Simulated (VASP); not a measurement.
# TbHg (Pm-3m) in VASP: single point with r2SCAN

Aim: the single point of TbHg with r2SCAN.

Everything below comes from runs of VASP 6.6.1. Logs are shortened: lines on timing, memory, paths and dates and some standing lists are left out, and cuts for length are marked.

## Step 1: The cell of the first run

Symmetry: Pm-3m, No. 221, cubic system. The conventional cell has a = 3.711 Å, b = 3.711 Å, c = 3.711 Å, α = 90.00°, β = 90.00°, γ = 90.00°. Within 4.2 Å of Tb (site symmetry m-3m) lie 8 Hg at 3.21 Å and 6 Tb at 3.71 Å. Hg (site symmetry m-3m) has 8 Tb at 3.21 Å and 6 Hg at 3.71 Å within 4.2 Å.

## Step 2: Single point, r2SCAN, collinear spin, ferromagnetic start

Input file POSCAR:

```
TbHg
1.0
    3.7113088400      0.0000000000      0.0000000000
    0.0000000000      3.7113088400      0.0000000000
    0.0000000000      0.0000000000      3.7113088400
Tb Hg
1 1
Direct
    0.5000000000      0.5000000000      0.5000000000
    0.0000000000      0.0000000000      0.0000000000
```

Input file INCAR.step1:

```
PREC = Accurate ; ENCUT = 520
ISMEAR = -1 ; SIGMA = 0.08
LREAL = False ; LASPH = True
NELM = 150 ; ISPIN = 2
MAGMOM = 6 0 ; LMAXMIX = 6
NBANDS = 26 ; GGA = PE
ALGO = Normal ; EDIFF = 1E-4
LWAVE = True ; LCHARG = False
```

Input file INCAR.step2:

```
PREC = Accurate ; ENCUT = 520
EDIFF = 1E-6 ; ISMEAR = -1
SIGMA = 0.08 ; LREAL = False
LASPH = True ; NELM = 150
ALGO = Normal ; ISIF = 2
LWAVE = False ; LCHARG = False
ISPIN = 2 ; MAGMOM = 6 0
LORBIT = 11 ; LMAXMIX = 6
METAGGA = R2SCAN ; LMIXTAU = True
NBANDS = 26 ; ISTART = 1
```

Input file KPOINTS:

```
regular mesh
0
Gamma
  9 9 9
```

Potentials or basis: VASP PAW PBE potentials, release 64 (Tb, Hg).

Launch:

```sh
cat potpaw_PBE.64/Tb/POTCAR potpaw_PBE.64/Hg/POTCAR > POTCAR
cp INCAR.step1 INCAR
mpirun -np 1 vasp_std > vasp.out
cp INCAR.step2 INCAR
mpirun -np 1 vasp_std > vasp.out
```

OUTCAR:

```text
PREC = Accurate
   ENCUT = 520
   EDIFF = 1E-6
   ISMEAR = -1
   LREAL = False
   LASPH = True
   NELM = 150
   ISIF = 2
   ISPIN = 2
   LORBIT = 11
   METAGGA = R2SCAN
   ISTART = 1

 ion  position               nearest neighbor table
   1  0.500  0.500  0.500-   2 3.21   2 3.21   2 3.21   2 3.21   2 3.21   2 3.21   2 3.21   2 3.21

   2  0.000  0.000  0.000-   1 3.21   1 3.21   1 3.21   1 3.21   1 3.21   1 3.21   1 3.21   1 3.21

  LATTYP: Found a simple cubic cell.
 ALAT       =     3.7113088400

  Lattice vectors:

 A1 = (   3.7113088400,   0.0000000000,   0.0000000000)
 A2 = (   0.0000000000,   3.7113088400,   0.0000000000)
 A3 = (   0.0000000000,   0.0000000000,   3.7113088400)

Analysis of symmetry for initial positions (statically):
=====================================================================
 Subroutine PRICEL returns:
 Original cell was already a primitive cell.

 Routine SETGRP: Setting up the symmetry group for a
 simple cubic supercell.

 Subroutine GETGRP returns: Found 48 space group operations
 (whereof 48 operations were pure point group operations)
 out of a pool of 48 trial point group operations.

The static configuration has the point symmetry O_h .

Analysis of symmetry for dynamics (positions and initial velocities):
=====================================================================
 Subroutine PRICEL returns:
 Original cell was already a primitive cell.

 Routine SETGRP: Setting up the symmetry group for a
 simple cubic supercell.

 Subroutine GETGRP returns: Found 48 space group operations
 (whereof 48 operations were pure point group operations)
 out of a pool of 48 trial point group operations.

The dynamic configuration has the point symmetry O_h .

Analysis of structural, dynamic, and magnetic symmetry:
=====================================================================
 Subroutine PRICEL returns:
 Original cell was already a primitive cell.

 Routine SETGRP: Setting up the symmetry group for a
 simple cubic supercell.

 Subroutine GETGRP returns: Found 48 space group operations
 (whereof 48 operations were pure point group operations)
 out of a pool of 48 trial point group operations.

The overall configuration has the point symmetry O_h .

 Subroutine INISYM returns: Found 48 space group operations
[... 114 lines left out ...]
   IALGO  =     38    algorithm
   IMIX   =      4    mixing-type and parameters
     AMIX     =   0.40;   BMIX     =  1.00
     AMIX_MAG =   1.60;   BMIX_MAG =  1.00
  volume/ion in A,a.u.               =      25.56       172.48
  Fermi-wavevector in a.u.,A,eV,Ry     =   1.385697  2.618588 26.125314  1.920156
  Thomas-Fermi vector in A             =   2.510083
   LORBIT       =     11    0 simple, 1 ext, 2 COOP (PROOUT), +10 PAW based schemes
   METAGGA = R2SCAN    functional components
   LHFCALC =     F    Hartree Fock is set to
   AEXX    =    0.0000 exact exchange contribution
   IVDW    =     0    specifies the selected vdW correction
   LEPSILON=     F    determine dielectric tensor
   LRPA    =     F    only Hartree local field effects (RPA)
 spin polarized calculation
  energy-cutoff  :      520.00
  volume of cell :       51.12
 maximum number of plane-waves:      1390
 NGX is ok and might be reduce to    28
   NGX = 13   NGY = 13   NGZ = 13

 number of electron      31.0000001 magnetization       6.4942775

 Free energy of the ion-electron system (eV)
  ---------------------------------------------------
  ext. energy  EPLUGINS =         0.00000000
  ---------------------------------------------------
  free energy    TOTEN  =       -89.51511851 eV

  energy without entropy =      -89.44836175  energy(sigma->0) =      -89.48174013

 E-fermi :   3.5891     XC(G=0): -11.6474

 val. band max:        3.5888994884   @ k =   0.3333   0.2222   0.1111
 cond. band min:       3.5954910608   @ k =   0.2222   0.1111   0.0000
 fundamental gap:      0.0065915725
 Fermi energy:         3.5890812860

 spin component 1

 k-point     1 :       0.0000    0.0000    0.0000
  band No.  band energies     occupation
      1     -45.0692      1.00000
      2     -20.8208      1.00000
      3     -20.8208      1.00000
      4     -20.8208      1.00000
      5      -4.8497      1.00000
      6      -4.5514      1.00000
[... 685 lines left out ...]
     25      11.0991      0.00000
     26      12.8425      0.00000

 [... further k-points ...]

 spin component 2

 k-point     1 :       0.0000    0.0000    0.0000
  band No.  band energies     occupation
      1     -41.7345      1.00000
      2     -18.4648      1.00000
      3     -18.4640      1.00000
      4     -18.4640      1.00000
      5      -4.4808      1.00000
      6      -4.4808      1.00000
[... 685 lines left out ...]
     25      12.2229      0.00000
     26      13.4497      0.00000

 [... further k-points ...]

------------------------ aborting loop because EDIFF is reached ----------------------------------------

  FORCE on cell =-STRESS in cart. coord.  units (eV):
  Direction    XX          YY          ZZ          XY          YZ          ZX
  --------------------------------------------------------------------------------------
  -------------------------------------------------------------------------------------
  Total        0.0762052      0.0762052      0.0762052      0.0000000     -0.0000000      0.0000000
  in kB        2.3884388      2.3884388      2.3884388      0.0000000     -0.0000000      0.0000000
  external PRESSURE =       2.3884388 kB  Pullay stress =       0.0000000 kB

 VOLUME and BASIS-vectors are now :
 -----------------------------------------------------------------------------
  energy-cutoff  :      520.00
  volume of cell :       51.12
      direct lattice vectors                 reciprocal lattice vectors
     3.711308840  0.000000000  0.000000000     0.269446722  0.000000000  0.000000000
     0.000000000  3.711308840  0.000000000     0.000000000  0.269446722  0.000000000
     0.000000000  0.000000000  3.711308840     0.000000000  0.000000000  0.269446722

 POSITION                                       TOTAL-FORCE (eV/Angst)
 -----------------------------------------------------------------------------------
      1.85565      1.85565      1.85565         0.000000      0.000000      0.000000
      0.00000      0.00000      0.00000         0.000000      0.000000      0.000000
 -----------------------------------------------------------------------------------
    total drift:                                0.000000      0.000000      0.000000

  FREE ENERGIE OF THE ION-ELECTRON SYSTEM (eV)
  ---------------------------------------------------
  free  energy   TOTEN  =       -89.5151185063 eV

  energy  without entropy=      -89.4483617543  energy(sigma->0) =      -89.48174013

 total charge

# of ion       s       p       d       f       tot
--------------------------------------------------
    1        2.053   5.627   0.508   8.018  16.206
    2        0.901   0.490   9.212   0.000  10.603
--------------------------------------------------
tot          2.955   6.117   9.720   8.018  26.809

 magnetization (x)

# of ion       s       p       d       f       tot
--------------------------------------------------
    1       -0.004  -0.065   0.197   5.827   5.955
    2       -0.018   0.024   0.017   0.000   0.023
--------------------------------------------------
tot         -0.022  -0.040   0.215   5.827   5.979
```

OUTCAR.step1:

```text
PREC = Accurate
   ENCUT = 520
   ISMEAR = -1
   LREAL = False
   LASPH = True
[... 1635 lines left out ...]
      1.85565      1.85565      1.85565         0.000000      0.000000      0.000000
      0.00000      0.00000      0.00000         0.000000      0.000000      0.000000
 -----------------------------------------------------------------------------------
    total drift:                                0.000000      0.000000      0.000000

  FREE ENERGIE OF THE ION-ELECTRON SYSTEM (eV)
  ---------------------------------------------------
  free  energy   TOTEN  =       -10.8064241401 eV

  energy  without entropy=      -10.6642744424  energy(sigma->0) =      -10.73534929
```

It took 6.4 min on 1 thread of Intel Xeon 6975P-C (Granite Rapids), shared host; peak memory 0.24 GiB.

What came out:

```yaml
Free_energy: -89.5151 eV
Pressure: 0.2 GPa
Net_moment: 6.49 μB per cell
Site_moments: Tb +5.96; Hg +0.02 μB
Valence_electrons_inside_the_program's_atomic_spheres: Tb 16.21; Hg 10.60
```

Levels at points of the mesh, in eV from the Fermi level:
Spin up:
```
           k point  band 15  band 16  band 17  band 18  band 19  band 20  band 21  band 22  band 23  band 24
(0.00, 0.00, 0.00)    -5.80    -5.80    -4.54    -0.05    -0.05     4.37     4.37     4.37     4.82     4.82
```
Spin down:
| k point | band 10 | band 11 | band 12 | band 13 | band 14 | band 15 |
| --- | --- | --- | --- | --- | --- | --- |
| (0.00, 0.00, 0.00) | -7.51 | -0.97 | 0.27 | 0.27 | 0.27 | 1.30 |

Caveat: the magnetic or orbital state may not be the lowest; the PAW data sets were made with another functional, which shifts forces and pressure a little; spin-orbit coupling is left out, which moves the levels of the heavy elements; without U or exact exchange the f levels are misplaced, which can shift volumes. The state reached can hang on the start; a lower one may exist.
